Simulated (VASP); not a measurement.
# BaPtO3 (P1) in VASP: notebook

Runs on BaPtO3. Level: PBEsol. Tasks: single point.

Program: VASP 6.6.1. These are calculated values, not measurements. Logs are shortened: lines on timing, memory, paths and dates and some standing lists are left out, and cuts for length are marked.

**1. The cell of the first run**

The typed cell holds 5 atoms: a = 4.107 Å, b = 4.162 Å, c = 4.116 Å, α = 89.92°, β = 90.19°, γ = 89.97°.

**2. Single point, PBEsol**

File INCAR:

```
SYSTEM = BaPtO3
PREC = Accurate
ENCUT = 520
EDIFF = 1E-6
ISMEAR = -1
SIGMA = 0.15
LREAL = .FALSE.
LASPH = .TRUE.
NELM = 60
ALGO = Normal
ISIF = 2
LWAVE = .FALSE.
LCHARG = .FALSE.
GGA = PS
NBANDS = 27
```

File KPOINTS:

```
Automatic mesh
0
G
  4 4 4
  0 0 0
```

File POSCAR:

```
BaPtO3
1.0
    4.1066626583      0.0011880134     -0.0069084474
    0.0011880134      4.1622197533      0.0028751920
   -0.0069084474      0.0028751920      4.1160070323
Ba Pt O
1 1 3
Direct
    0.0066700000      0.9949100000      0.0156100000
    0.4962900000      0.4963000000      0.4877900000
    0.4969800000      0.5036800000      0.9871400000
    0.5146500000      0.0039700000      0.5092900000
    0.9904700000      0.5049200000      0.5045800000
```

Potentials or basis: VASP PAW PBE potentials, release 64 (Ba_sv, Pt, O).

Run with:

```
$ cat potpaw_PBE.64/Ba_sv/POTCAR potpaw_PBE.64/Pt/POTCAR potpaw_PBE.64/O/POTCAR > POTCAR
$ mpirun -np 1 vasp_std > vasp.out
```

OUTCAR:

```text
SYSTEM = BaPtO3
   PREC = Accurate
   ENCUT = 520
   EDIFF = 1E-6
   ISMEAR = -1
   LREAL = .FALSE.
   LASPH = .TRUE.
   NELM = 60
   ISIF = 2
   GGA = PS

 ion  position               nearest neighbor table
   1  0.007  0.995  0.016-   5 2.86   4 2.87   3 2.87   4 2.90   4 2.91   3 2.93   5 2.93   3 2.93
                             5 2.93   4 2.95   3 2.98   5 2.99   2 3.48   2 3.49   2 3.54   2 3.54
   2  0.496  0.496  0.488-   5 2.03   4 2.05   3 2.06   3 2.06   5 2.08   4 2.12   1 3.48   1 3.49
                             1 3.54   1 3.54   1 3.62   1 3.62   1 3.66   1 3.66
   3  0.497  0.504  0.987-   2 2.06   2 2.06   1 2.87   1 2.93   1 2.93   1 2.98
   4  0.515  0.004  0.509-   2 2.05   2 2.12   1 2.87   1 2.90   1 2.91   1 2.95
   5  0.990  0.505  0.505-   2 2.03   2 2.08   1 2.86   1 2.93   1 2.93   1 2.99

  LATTYP: Found a triclinic cell.
 ALAT       =     4.1066686410
 B/A-ratio  =     1.4242191827
 C/A-ratio  =     1.0022756141
 COS(alpha) =     0.0013711704
 COS(beta)  =     0.0033604752
 COS(gamma) =     0.7025472798

  Lattice vectors:

 A1 = (  -4.1066626583,  -0.0011880134,   0.0069084474)
 A2 = (  -4.1078506717,  -4.1634077667,   0.0040332554)
 A3 = (  -0.0069084474,   0.0028751920,   4.1160070323)

Analysis of symmetry for initial positions (statically):
=====================================================================
 Subroutine PRICEL returns:
 Original cell was already a primitive cell.

 Routine SETGRP: Setting up the symmetry group for a
 triclinic supercell.

 Subroutine GETGRP returns: Found  1 space group operations
 (whereof  1 operations were pure point group operations)
 out of a pool of  2 trial point group operations.

The static configuration has the point symmetry C_1 .

Analysis of symmetry for dynamics (positions and initial velocities):
=====================================================================
 Subroutine PRICEL returns:
 Original cell was already a primitive cell.

 Routine SETGRP: Setting up the symmetry group for a
 triclinic supercell.

 Subroutine GETGRP returns: Found  1 space group operations
 (whereof  1 operations were pure point group operations)
 out of a pool of  2 trial point group operations.

The dynamic configuration has the point symmetry C_1 .

 Subroutine INISYM returns: Found  1 space group operations
 (whereof  1 operations are pure point group operations),
 and found     1 'primitive' translations

----------------------------------------------------------------------------------------

                                     Primitive cell

  volume of cell :      70.3540

  direct lattice vectors                    reciprocal lattice vectors
     4.106662658  0.001188013 -0.006908447     0.243507439 -0.000069786  0.000408760
     0.001188013  4.162219753  0.002875192    -0.000069786  0.240256552 -0.000167946
    -0.006908447  0.002875192  4.116007032     0.000408760 -0.000167946  0.242954713

  length of vectors
     4.106668641  4.162220916  4.116013834     0.243507792  0.240256621  0.242955115

  position of ions in fractional coordinates (direct lattice)
     0.006670000  0.994910000  0.015610000
     0.496290000  0.496300000  0.487790000
     0.496980000  0.503680000  0.987140000
     0.514650000  0.003970000  0.509290000
     0.990470000  0.504920000  0.504580000

  ion indices of the primitive-cell ions
   primitive index   ion index
                 1           1
                 2           2
                 3           3
                 4           4
                 5           5

----------------------------------------------------------------------------------------

 KPOINTS: Automatic mesh

Automatic generation of k-mesh.
 Grid dimensions read from file:
 generate k-points for:    4    4    4

 Generating k-lattice:

  Cartesian coordinates                     Fractional coordinates (reciprocal lattice)
     0.060876860 -0.000017447  0.000102190     0.250000000 -0.000000000  0.000000000
    -0.000017447  0.060064138 -0.000041986     0.000000000  0.250000000  0.000000000
     0.000102190 -0.000041986  0.060738678    -0.000000000  0.000000000  0.250000000

  Length of vectors
     0.060876948  0.060064155  0.060738779

  Shift w.r.t. Gamma in fractional coordinates (k-lattice)
     0.000000000  0.000000000  0.000000000

 Subroutine IBZKPT returns following result:
 ===========================================

 Found     36 irreducible k-points:

 Following reciprocal coordinates:
            Coordinates               Weight
  0.000000  0.000000  0.000000      1.000000
  0.250000 -0.000000  0.000000      2.000000
  0.500000 -0.000000  0.000000      1.000000
  0.000000  0.250000 -0.000000      2.000000
  0.250000  0.250000  0.000000      2.000000
  0.500000  0.250000  0.000000      2.000000
[... 16 lines left out ...]
 -0.000000 -0.250000  0.250000      2.000000
  0.250000 -0.250000  0.250000      2.000000
 [... further k-points ...]
   k-points           NKPTS =     36   k-points in BZ     NKDIM =     36   number of bands    NBANDS=     27
   number of dos      NEDOS =    301   number of ions     NIONS =      5
   total plane-waves  NPLWV =  32768
   dimension x,y,z NGX =    32 NGY =   32 NGZ =   32
   dimension x,y,z NGXF=    64 NGYF=   64 NGZF=   64
   ions per type =               1   1   3
   NGX,Y,Z   is equivalent  to a cutoff of  12.95, 12.78, 12.92 a.u.
   NGXF,Y,Z  is equivalent  to a cutoff of  25.91, 25.56, 25.85 a.u.
 SYSTEM =  BaPtO3
   PREC   = accura    normal or accurate (medium, high low for compatibility)
   ISTART =      0    job   : 0-new  1-cont  2-samecut
   ICHARG =      2    charge: 1-file 2-atom 10-const
   ISPIN  =      1    spin polarized calculation?
   LNONCOLLINEAR =      F non collinear calculations
   LSORBIT =      F    spin-orbit coupling
   LASPH  =      T    aspherical Exc in radial PAW
   ENCUT  =  520.0 eV  38.22 Ry    6.18 a.u.   7.64  7.74  7.65*2*pi/ulx,y,z
   NELM   =     60;   NELMIN=  2; NELMDL= -5     # of ELM steps
   EDIFF  = 0.1E-05   stopping-criterion for ELM
   LREAL  =      F    real-space projection
[... 7 lines left out ...]
   TEBEG  =    0.0;   TEEND  =   0.0 temperature during run
   PSTRESS=    0.0 pullay stress
   NELECT =      38.0000    total number of electrons
   NUPDOWN=      -1.0000    fix difference up-down
   EMIN   =  10.00;   EMAX   =-10.00  energy-range for DOS
   EFERMI =   0.00;   METHOD = LEGACY
   ISMEAR =    -1;   SIGMA  =   0.15  broadening in eV -4-tet -1-fermi 0-gaus
   EFERMI_NEDOS =   21; number of points for ismear=-14 and -15
   IALGO  =     38    algorithm
   IMIX   =      4    mixing-type and parameters
     AMIX     =   0.40;   BMIX     =  1.00
     AMIX_MAG =   1.60;   BMIX_MAG =  1.00
  volume/ion in A,a.u.               =      14.07        94.95
  Fermi-wavevector in a.u.,A,eV,Ry     =   1.333234  2.519447 24.184541  1.777514
  Thomas-Fermi vector in A             =   2.462108
   LORBIT       =      0    0 simple, 1 ext, 2 COOP (PROOUT), +10 PAW based schemes
   GGA     = PS    functional components
   LHFCALC =     F    Hartree Fock is set to
   AEXX    =    0.0000 exact exchange contribution
   IVDW    =     0    specifies the selected vdW correction
   LEPSILON=     F    determine dielectric tensor
   LRPA    =     F    only Hartree local field effects (RPA)
 non-spin polarized calculation
  energy-cutoff  :      520.00
  volume of cell :       70.35
 maximum number of plane-waves:      1924
 NGX is ok and might be reduce to    32
   NGX = 15   NGY = 15   NGZ = 15

 number of electron      37.9999999 magnetization

 Free energy of the ion-electron system (eV)
  ---------------------------------------------------
  ext. energy  EPLUGINS =         0.00000000
  ---------------------------------------------------
  free energy    TOTEN  =       -31.81166034 eV

  energy without entropy =      -31.50399697  energy(sigma->0) =      -31.65782866

 E-fermi :   4.2310     XC(G=0): -11.3293

 val. band max:        4.2294960172   @ k =   0.2500   0.5000   0.5000
 cond. band min:       4.2378912873   @ k =   0.5000   0.5000   0.2500
 fundamental gap:      0.0083952701
 Fermi energy:         4.2310296962

 k-point     1 :       0.0000    0.0000    0.0000
  band No.  band energies     occupation
      1     -21.5657      2.00000
      2     -13.9723      2.00000
      3     -13.2413      2.00000
      4     -13.0945      2.00000
      5      -6.7482      2.00000
      6      -6.7111      2.00000
[... 19 lines left out ...]
     26      11.4415      0.00000
     27      11.4951      0.00000

 k-point     2 :       0.2500   -0.0000    0.0000
  band No.  band energies     occupation
      1     -21.5259      2.00000
      2     -13.9269      2.00000
      3     -13.1752      2.00000
      4     -13.0855      2.00000
      5      -6.6890      2.00000
      6      -6.6470      2.00000
[... 19 lines left out ...]
     26      11.8782      0.00000
     27      11.9659      0.00000

 k-point     3 :       0.5000   -0.0000    0.0000
  band No.  band energies     occupation
      1     -21.4853      2.00000
      2     -13.9658      2.00000
      3     -13.1039      2.00000
      4     -12.9639      2.00000
      5      -6.6276      2.00000
      6      -6.5843      2.00000
[... 19 lines left out ...]
     26      12.2216      0.00000
     27      12.6102      0.00000

 k-point     4 :       0.0000    0.2500   -0.0000
  band No.  band energies     occupation
      1     -21.5294      2.00000
      2     -13.9987      2.00000
      3     -13.2291      2.00000
      4     -12.9861      2.00000
      5      -6.6587      2.00000
      6      -6.6451      2.00000
[... 19 lines left out ...]
     26      11.8504      0.00000
     27      11.8905      0.00000
[... 516 lines left out ...]
      4     -12.8959      2.00000
      5      -6.9733      2.00000
      6      -6.8452      2.00000
[... 19 lines left out ...]
     26      12.5085      0.00000
     27      14.2147      0.00000

 k-point    23 :      -0.0000   -0.2500    0.2500
  band No.  band energies     occupation
      1     -21.4954      2.00000
      2     -13.8663      2.00000
      3     -13.1584      2.00000
      4     -13.0263      2.00000
      5      -6.7527      2.00000
      6      -6.5807      2.00000
[... 19 lines left out ...]
     26      12.0298      0.00000
     27      12.0950      0.00000

 k-point    24 :       0.2500   -0.2500    0.2500
  band No.  band energies     occupation
      1     -21.4648      2.00000
      2     -13.6535      2.00000
      3     -13.1455      2.00000
      4     -13.0159      2.00000
      5      -6.8681      2.00000
      6      -6.8488      2.00000
[... 19 lines left out ...]
     26      11.9142      0.00000
     27      12.8128      0.00000

 [... further k-points ...]

------------------------ aborting loop because EDIFF is reached ----------------------------------------

  FORCE on cell =-STRESS in cart. coord.  units (eV):
  Direction    XX          YY          ZZ          XY          YZ          ZX
  --------------------------------------------------------------------------------------
  -------------------------------------------------------------------------------------
  Total       -1.9992502     -2.1548899     -2.1130018     -0.0439095     -0.0802884      0.0973095
  in kB      -45.5291004    -49.0734952    -48.1195745     -0.9999550     -1.8284154      2.2160385
  external PRESSURE =     -47.5740567 kB  Pullay stress =       0.0000000 kB

 VOLUME and BASIS-vectors are now :
 -----------------------------------------------------------------------------
  energy-cutoff  :      520.00
  volume of cell :       70.35
      direct lattice vectors                 reciprocal lattice vectors
     4.106662658  0.001188013 -0.006908447     0.243507439 -0.000069786  0.000408760
     0.001188013  4.162219753  0.002875192    -0.000069786  0.240256552 -0.000167946
    -0.006908447  0.002875192  4.116007032     0.000408760 -0.000167946  0.242954713

 POSITION                                       TOTAL-FORCE (eV/Angst)
 -----------------------------------------------------------------------------------
      0.02847      4.14109      0.06707        -0.122271      0.050678     -0.324927
      2.03532      2.06770      2.00575        -0.134084      0.352865      0.356252
      2.03471      2.09986      4.06109        -0.041794     -0.029648      0.264416
      2.10998      0.01860      2.09270        -0.170216     -0.339911     -0.167043
      4.06464      2.10422      2.07146         0.468365     -0.033984     -0.128698
 -----------------------------------------------------------------------------------
    total drift:                               -0.000013     -0.000301     -0.000814

  FREE ENERGIE OF THE ION-ELECTRON SYSTEM (eV)
  ---------------------------------------------------
  free  energy   TOTEN  =       -31.8116603431 eV

  energy  without entropy=      -31.5039969745  energy(sigma->0) =      -31.65782866
```

Wall time 53 s (1 thread of Intel Xeon Platinum 8259CL at 2.50GHz (Skylake/Cascade Lake), shared host); peak memory 0.22 GiB.

What came out:

* Free energy: -31.8117 eV
* Pressure: -4.8 GPa
* Largest force: 0.519 eV/Å
* Band gap on the k mesh: zero (bands 19 and 20 overlap by 1.48 eV)

Forces on the atoms (eV/Å):
```
Ba  -0.122  0.051 -0.325
Pt  -0.134  0.353  0.356
O   -0.042 -0.030  0.264
O   -0.170 -0.340 -0.167
O    0.468 -0.034 -0.129
```

Stress tensor (GPa, compression positive):
```
-4.55 -0.10  0.22
-0.10 -4.91 -0.18
 0.22 -0.18 -4.81
```

Caveat: the k points lie up to 0.38 Å⁻¹ apart, too coarse for converged energies and pressures of a metal; the PAW data sets were made with another functional, which shifts forces and pressure a little; spin-orbit coupling is left out, which moves the levels of the heavy elements.

**3. Single point, PBEsol**

This run uses another cell than the first one, of 14.14 Å³/atom.

File INCAR:

```
SYSTEM = BaPtO3
PREC = Accurate ; ENCUT = 520
EDIFF = 1E-6 ; ISMEAR = -1
SIGMA = 0.15 ; LREAL = .False.
LASPH = .True. ; NELM = 100
ALGO = Normal ; ISIF = 2
LWAVE = .False. ; LCHARG = .False.
GGA = PS ; NBANDS = 27
```

File KPOINTS:

```
regular mesh
0
Gamma
  4 4 4
  0 0 0
```

Changes to POSCAR since step 2:

```diff
@@ -2,5 +2,5 @@
 1.0
-    4.1066626583      0.0011880134     -0.0069084474
-    0.0011880134      4.1622197533      0.0028751920
-   -0.0069084474      0.0028751920      4.1160070323
+    4.1135300000      0.0011900000     -0.0069200000
+    0.0011900000      4.1691800000      0.0028800000
+   -0.0069200000      0.0028800000      4.1228900000
 Ba Pt O
```

Potentials or basis: VASP PAW PBE potentials, release 64 (Ba_sv, Pt, O).

Run with:

```
$ cat potpaw_PBE.64/Ba_sv/POTCAR potpaw_PBE.64/Pt/POTCAR potpaw_PBE.64/O/POTCAR > POTCAR
$ mpirun -np 1 vasp_std > vasp.out
```

It took 54 s on 1 thread of Intel Xeon Platinum 8259CL at 2.50GHz (Skylake/Cascade Lake), shared host; peak memory 0.21 GiB.

The run converged. Its results:

```
Free energy            : -31.8009 eV
Pressure               : -5.4 GPa
Largest force          : 0.513 eV/Å
Band gap on the k mesh : zero (bands 19 and 20 overlap by 1.48 eV)
```

Forces in eV/Å, atoms in the order of the input:
```
Ba  -0.121  0.048 -0.319
Pt  -0.124  0.345  0.359
O   -0.043 -0.030  0.264
O   -0.171 -0.329 -0.171
O    0.459 -0.034 -0.133
```

Stress tensor (GPa, compression positive):
```
-5.20 -0.10  0.22
-0.10 -5.54 -0.18
 0.22 -0.18 -5.46
```

Levels at points of the mesh, in eV from the Fermi level:
```tsv
k point	band 16	band 17	band 18	band 19	band 20	band 21	band 22	band 23	band 24	band 25
(0.00, 0.00, 0.00)	-1.98	-1.63	-1.47	-1.44	-1.07	-0.97	3.89	3.99	4.10	7.19
(0.50, 0.00, 0.00)	-2.10	-1.94	-1.09	-0.09	-0.05	1.29	5.85	6.17	6.93	7.80
(0.00, 0.50, 0.00)	-2.09	-2.02	-1.11	-0.16	-0.11	1.33	5.68	6.11	7.01	7.53
(0.50, 0.50, 0.00)	-1.11	-0.33	-0.25	-0.11	-0.09	4.49	6.23	6.77	8.27	8.39
(0.00, 0.00, 0.50)	-2.08	-1.98	-1.09	-0.08	-0.06	1.32	5.82	6.15	6.94	7.87
(0.50, 0.00, 0.50)	-1.12	-0.24	-0.23	-0.13	-0.06	4.66	6.33	6.85	8.16	8.26
(0.00, 0.50, 0.50)	-1.11	-0.33	-0.24	-0.10	-0.03	4.47	6.26	6.72	8.26	8.40
(0.50, 0.50, 0.50)	-1.03	0.36	0.40	0.41	4.35	4.63	5.24	5.25	5.33	8.76
```

Caveat: the k points lie up to 0.38 Å⁻¹ apart, too coarse for converged energies and pressures of a metal; the PAW data sets were made with another functional, which shifts forces and pressure a little; spin-orbit coupling is left out, which moves the levels of the heavy elements.

**4. Single point, PBEsol**

This run uses another cell than the first one, of 14.14 Å³/atom.

File INCAR:

```
SYSTEM = BaPtO3
PREC = Accurate
ENCUT = 520
EDIFF = 1E-7
ISMEAR = -1
SIGMA = 0.15
LREAL = .FALSE.
LASPH = .TRUE.
NELM = 60
ALGO = Normal
ISIF = 2
LWAVE = .FALSE.
LCHARG = .TRUE.
GGA = PS
LELF = .TRUE.
LVHAR = .TRUE.
NBANDS = 27
```

File KPOINTS:

```
Automatic mesh
0
G
  4 4 4
  0 0 0
```

Changes to POSCAR since step 3:

```diff
@@ -10,3 +10,3 @@
     0.4962900000      0.4963000000      0.4877900000
-    0.4969800000      0.5036800000      0.9871400000
+    0.4981955046      0.5036796517      0.9871420404
     0.5146500000      0.0039700000      0.5092900000
```

Run with:

```
$ cat potpaw_PBE.64/Ba_sv/POTCAR potpaw_PBE.64/Pt/POTCAR potpaw_PBE.64/O/POTCAR > POTCAR
$ mpirun -np 1 vasp_std > vasp.out
```

Wall time 70 s (1 thread of Intel Xeon Platinum 8259CL at 2.50GHz (Skylake/Cascade Lake), shared host); peak memory 0.22 GiB.

It converged, with:

```
Free energy            : -31.8006 eV
Pressure               : -5.4 GPa
Largest force          : 0.512 eV/Å
Band gap on the k mesh : zero (bands 19 and 20 overlap by 1.48 eV)
```

Forces on the atoms (eV/Å):
```
Ba  -0.120  0.048 -0.319
Pt  -0.121  0.345  0.359
O   -0.053 -0.029  0.264
O   -0.173 -0.329 -0.171
O    0.466 -0.034 -0.133
```

Stress tensor (GPa, compression positive):
```
-5.20 -0.09  0.21
-0.09 -5.54 -0.18
 0.21 -0.18 -5.46
```

Levels at points of the mesh, in eV from the Fermi level:
```tsv
k point	band 17	band 18	band 19	band 20	band 21	band 22	band 23	band 24
(0.00, 0.00, 0.00)	-1.63	-1.47	-1.44	-1.07	-0.97	3.89	3.99	4.10
(0.50, 0.00, 0.00)	-1.94	-1.09	-0.09	-0.05	1.29	5.85	6.17	6.93
(0.00, 0.50, 0.00)	-2.02	-1.11	-0.16	-0.11	1.33	5.68	6.11	7.01
(0.50, 0.50, 0.00)	-0.33	-0.25	-0.11	-0.09	4.49	6.23	6.77	8.27
(0.00, 0.00, 0.50)	-1.98	-1.09	-0.08	-0.06	1.32	5.82	6.15	6.93
(0.50, 0.00, 0.50)	-0.24	-0.23	-0.13	-0.06	4.66	6.33	6.84	8.16
(0.00, 0.50, 0.50)	-0.33	-0.24	-0.10	-0.03	4.47	6.26	6.72	8.26
(0.50, 0.50, 0.50)	0.36	0.40	0.41	4.35	4.63	5.24	5.24	5.33
```

Caveat: the k points lie up to 0.38 Å⁻¹ apart, too coarse for converged energies and pressures of a metal; the PAW data sets were made with another functional, which shifts forces and pressure a little; spin-orbit coupling is left out, which moves the levels of the heavy elements.
